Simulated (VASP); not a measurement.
# AgAu3 (P1) in VASP: notebook

One crystal, AgAu3, is run at these levels: PBEsol+D3(BJ); tasks: single point.

Everything below comes from runs of VASP 6.6.1. Logs are shortened: lines on timing, memory, paths and dates and some standing lists are left out, and cuts for length are marked.

## (1) The crystal as given

The typed cell holds 4 atoms: a = 4.122 Å, b = 4.122 Å, c = 4.122 Å, α = 90.00°, β = 90.00°, γ = 90.00°.

The cell comes from a database or a generator and needn't be the stable form of this composition.

## (2) Single point, PBEsol+D3(BJ)

INCAR

```
SYSTEM = AgAu3
  ALGO = Normal
  EDIFF = 1E-6
  ENCUT = 520
  GGA = PS
  ISIF = 2
  ISMEAR = 1
  IVDW = 12
  LASPH = .True.
  LCHARG = .True.
  LELF = .True.
  LREAL = .False.
  LVHAR = .True.
  LWAVE = .False.
  NBANDS = 30
  NELM = 100
  PREC = Accurate
  SIGMA = 0.1
```

KPOINTS

```
k-points
0
Gamma
  4 4 4
  0 0 0
```

POSCAR

```
AgAu3
1.0
    4.1216300000      0.0000000000      0.0000000000
    0.0000000000      4.1216300000      0.0000000000
    0.0000000000      0.0000000000      4.1216300000
Ag Au
1 3
Direct
    0.4981900000      0.4968200000      0.5026500000
    0.4991800000      0.0035900000      0.9946400000
    0.0066900000      0.4920468877      0.9939200000
    0.0032200000      0.0026000000      0.4962300000
```

Potentials or basis: VASP PAW PBE potentials, release 64 (Ag, Au).

Run with:

```console
$ cat potpaw_PBE.64/Ag/POTCAR potpaw_PBE.64/Au/POTCAR > POTCAR
$ mpirun -np 1 vasp_std > vasp.out
```

OUTCAR:

```text
SYSTEM = AgAu3
   EDIFF = 1E-6
   ENCUT = 520
   GGA = PS
   ISIF = 2
   ISMEAR = 1
   IVDW = 12
   LASPH = .True.
   LREAL = .False.
   NELM = 100
   PREC = Accurate
 IVDW          = 12

 ion  position               nearest neighbor table
   1  0.498  0.497  0.503-   3 2.86   2 2.87   4 2.88   2 2.91   4 2.91   3 2.91   3 2.92   4 2.92
                             2 2.92   4 2.95   2 2.96   3 2.96
   2  0.499  0.004  0.995-   3 2.86   1 2.87   4 2.90   3 2.90   4 2.91   1 2.91   1 2.92   4 2.92
                             3 2.93   4 2.93   1 2.96   3 2.97
   3  0.007  0.492  0.994-   2 2.86   1 2.86   4 2.88   4 2.89   2 2.90   1 2.91   1 2.92   2 2.93
                             4 2.94   4 2.95   1 2.96   2 2.97
   4  0.003  0.003  0.496-   3 2.88   1 2.88   3 2.89   2 2.90   2 2.91   1 2.91   1 2.92   2 2.92
                             2 2.93   3 2.94   1 2.95   3 2.95

  LATTYP: Found a simple cubic cell.
 ALAT       =     4.1216300000

  Lattice vectors:

 A1 = (   4.1216300000,   0.0000000000,   0.0000000000)
 A2 = (   0.0000000000,   4.1216300000,   0.0000000000)
 A3 = (   0.0000000000,   0.0000000000,   4.1216300000)

Analysis of symmetry for initial positions (statically):
=====================================================================
 Subroutine PRICEL returns:
 Original cell was already a primitive cell.

 Routine SETGRP: Setting up the symmetry group for a
 simple cubic supercell.

 Subroutine GETGRP returns: Found  1 space group operations
 (whereof  1 operations were pure point group operations)
 out of a pool of 48 trial point group operations.

The static configuration has the point symmetry C_1 .

Analysis of symmetry for dynamics (positions and initial velocities):
=====================================================================
 Subroutine PRICEL returns:
 Original cell was already a primitive cell.

 Routine SETGRP: Setting up the symmetry group for a
 simple cubic supercell.

 Subroutine GETGRP returns: Found  1 space group operations
 (whereof  1 operations were pure point group operations)
 out of a pool of 48 trial point group operations.

The dynamic configuration has the point symmetry C_1 .

 Subroutine INISYM returns: Found  1 space group operations
 (whereof  1 operations are pure point group operations),
 and found     1 'primitive' translations

----------------------------------------------------------------------------------------

                                     Primitive cell

  volume of cell :      70.0176

[... 96 lines left out ...]
   IBRION =     -1    ionic relax: 0-MD 1-quasi-New 2-CG
   NFREE  =      0    steps in history (QN), initial steepest desc. (CG)
   ISIF   =      2    stress and relaxation
   ISYM   =      2    0-nonsym 1-usesym 2-fastsym
   POTIM  = 0.5000    time-step for ionic-motion
   TEBEG  =    0.0;   TEEND  =   0.0 temperature during run
   PSTRESS=    0.0 pullay stress
   NELECT =      44.0000    total number of electrons
   NUPDOWN=      -1.0000    fix difference up-down
   EMIN   =  10.00;   EMAX   =-10.00  energy-range for DOS
   EFERMI =   0.00;   METHOD = LEGACY
   ISMEAR =     1;   SIGMA  =   0.10  broadening in eV -4-tet -1-fermi 0-gaus
   EFERMI_NEDOS =   21; number of points for ismear=-14 and -15
   IALGO  =     38    algorithm
   IMIX   =      4    mixing-type and parameters
     AMIX     =   0.40;   BMIX     =  1.00
     AMIX_MAG =   1.60;   BMIX_MAG =  1.00
  volume/ion in A,a.u.               =      17.50       118.13
  Fermi-wavevector in a.u.,A,eV,Ry     =   1.402243  2.649856 26.752951  1.966286
  Thomas-Fermi vector in A             =   2.525024
   LORBIT       =      0    0 simple, 1 ext, 2 COOP (PROOUT), +10 PAW based schemes
   GGA     = PS    functional components
   LHFCALC =     F    Hartree Fock is set to
   AEXX    =    0.0000 exact exchange contribution
   IVDW    =    12    specifies the selected vdW correction
   LEPSILON=     F    determine dielectric tensor
   LRPA    =     F    only Hartree local field effects (RPA)
 non-spin polarized calculation
 Methfessel and Paxton  Order N= 1 SIGMA  =   0.10
  energy-cutoff  :      520.00
  volume of cell :       70.02
 maximum number of plane-waves:      1924
 NGX is ok and might be reduce to    32
   NGX = 15   NGY = 15   NGZ = 15

 number of electron      44.0000003 magnetization

 Free energy of the ion-electron system (eV)
  ---------------------------------------------------
  ext. energy  EPLUGINS =         0.00000000
  ---------------------------------------------------
  free energy    TOTEN  =       -15.11441386 eV

  energy without entropy =      -15.11403853  energy(sigma->0) =      -15.11428875

 E-fermi :   8.5587     XC(G=0): -12.6133

 val. band max:        8.5129356476   @ k =   0.5000   0.5000   0.0000
 cond. band min:       8.6044227904   @ k =   0.2500   0.2500   0.0000
 fundamental gap:      0.0914871428
 Fermi energy:         8.5587026869

 k-point     1 :       0.0000    0.0000    0.0000
  band No.  band energies     occupation
      1      -0.6212      2.00000
      2       1.8942      2.00000
      3       1.9436      2.00000
      4       1.9459      2.00000
      5       2.1674      2.00000
      6       2.1742      2.00000
[... 781 lines left out ...]
     29      19.5745      0.00000
     30      19.7064      0.00000

 [... further k-points ...]

------------------------ aborting loop because EDIFF is reached ----------------------------------------

 Edisp (eV)   -2.37002

 E8    (eV) :    -1.5947

  FORCE on cell =-STRESS in cart. coord.  units (eV):
  Direction    XX          YY          ZZ          XY          YZ          ZX
  --------------------------------------------------------------------------------------
  -------------------------------------------------------------------------------------
  Total      -4.88393    -4.89794    -4.88586    -0.02721    -0.00743    -0.01922
  in kB    -111.75656  -112.07717  -111.80074    -0.62263    -0.17011    -0.43985
  external pressure =     -111.88 kB  Pullay stress =        0.00 kB

 VOLUME and BASIS-vectors are now :
 -----------------------------------------------------------------------------
  energy-cutoff  :      520.00
  volume of cell :       70.02
      direct lattice vectors                 reciprocal lattice vectors
     4.121630000  0.000000000  0.000000000     0.242622458  0.000000000  0.000000000
     0.000000000  4.121630000  0.000000000     0.000000000  0.242622458  0.000000000
     0.000000000  0.000000000  4.121630000     0.000000000  0.000000000  0.242622458

 POSITION                                       TOTAL-FORCE (eV/Angst)
 -----------------------------------------------------------------------------------
      2.05335      2.04771      2.07174         0.163800      0.170464     -0.185779
      2.05744      0.01480      4.09954         0.164749     -0.240920      0.123282
      0.02757      2.02804      4.09657        -0.199118      0.290510      0.137921
      0.01327      0.01072      2.04528        -0.129431     -0.220054     -0.075424
 -----------------------------------------------------------------------------------
    total drift:                                0.000122      0.000136     -0.000258

  FREE ENERGIE OF THE ION-ELECTRON SYSTEM (eV)
  ---------------------------------------------------
  free  energy   TOTEN  =       -17.4844349663 eV

  energy  without entropy=      -17.4840596381  energy(sigma->0) =      -17.48430986
```

Run time: 51 s. Hardware: 1 thread of Intel Xeon Platinum 8259CL at 2.50GHz (Skylake/Cascade Lake), shared host; peak memory 0.23 GiB.

What came out:

- Free energy: -17.4844 eV
- Pressure: -11.2 GPa
- Largest force: 0.378 eV/Å
- Band gap on the k mesh: none (metal or under the smearing width)
- Dispersion energy per atom: -0.593 eV

Forces in eV/Å, atoms in the order of the input:
```
Ag   0.164  0.170 -0.186
Au   0.165 -0.241  0.123
Au  -0.199  0.291  0.138
Au  -0.129 -0.220 -0.075
```

Stress tensor (GPa, compression positive):
```
-11.18  -0.06  -0.04
 -0.06 -11.21  -0.02
 -0.04  -0.02 -11.18
```

Caveat: the k mesh is coarse (spacing up to 0.38 Å⁻¹), so the values aren't converged; the PAW data sets were made with another functional, which shifts forces and pressure a little; pairwise dispersion overbinds metals, which lowers pressure and volume. The run has no spin-orbit coupling, so splittings on Au are missing.

## (3) Single point, PBEsol+D3(BJ)

INCAR

```
ALGO = Normal
EDIFF = 1E-6
ENCUT = 520
GGA = PS
ISIF = 2
ISMEAR = 1
IVDW = 12
LASPH = True
LCHARG = True
LELF = True
LREAL = False
LVHAR = True
LWAVE = False
NBANDS = 30
NELM = 80
PREC = Accurate
SIGMA = 0.1
```

KPOINTS

```
k-points
0
Gamma
  4 4 4
```

POSCAR: that of step 2 with these lines changed.

```diff
@@ -10,3 +10,3 @@
     0.4991800000      0.0035900000      0.9946400000
-    0.0066900000      0.4920468877      0.9939200000
+    0.0066900000      0.4981124492      0.9939200000
     0.0032200000      0.0026000000      0.4962300000
```

Potentials or basis: VASP PAW PBE potentials, release 64 (Ag, Au).

Run with:

```console
$ cat potpaw_PBE.64/Ag/POTCAR potpaw_PBE.64/Au/POTCAR > POTCAR
$ mpirun -np 1 vasp_std > vasp.out
```

Run time: 49 s. Hardware: 1 thread of Intel Xeon Platinum 8259CL at 2.50GHz (Skylake/Cascade Lake), shared host; peak memory 0.23 GiB.

It converged, with:

```
Free energy                : -17.4899 eV
Pressure                   : -11.3 GPa
Largest force              : 0.290 eV/Å
Band gap on the k mesh     : none (metal or under the smearing width)
Dispersion energy per atom : -0.593 eV
```

Forces on the atoms (eV/Å):
```
Ag   0.164  0.150 -0.186
Au   0.163 -0.157  0.123
Au  -0.198  0.143  0.138
Au  -0.129 -0.136 -0.075
```

Levels at points of the mesh, in eV from the Fermi level:
| k point | band 20 | band 21 | band 22 | band 23 | band 24 | band 25 |
| --- | --- | --- | --- | --- | --- | --- |
| (0.00, 0.00, 0.00) | -1.63 | -1.63 | 1.20 | 1.20 | 1.20 | 5.28 |
| (0.50, 0.00, 0.00) | -2.54 | -2.15 | -1.63 | 4.63 | 5.61 | 5.84 |
| (0.00, 0.50, 0.00) | -2.54 | -2.14 | -1.63 | 4.63 | 5.61 | 5.84 |
| (0.00, 0.00, 0.50) | -2.54 | -2.15 | -1.63 | 4.63 | 5.61 | 5.85 |
| (0.50, 0.50, 0.00) | -3.02 | -0.98 | -0.28 | -0.27 | -0.05 | 8.28 |
| (0.00, 0.50, 0.50) | -3.02 | -0.98 | -0.27 | -0.27 | -0.06 | 8.27 |
| (0.50, 0.00, 0.50) | -3.03 | -0.98 | -0.28 | -0.27 | -0.05 | 8.27 |
| (0.50, 0.50, 0.50) | -1.93 | -0.86 | -0.69 | -0.69 | -0.69 | 2.60 |

Caveat: the k mesh is coarse (spacing up to 0.38 Å⁻¹), so the values aren't converged; the PAW data sets were made with another functional, which shifts forces and pressure a little; pairwise dispersion overbinds metals, which lowers pressure and volume.

[end of part 1 of 2]
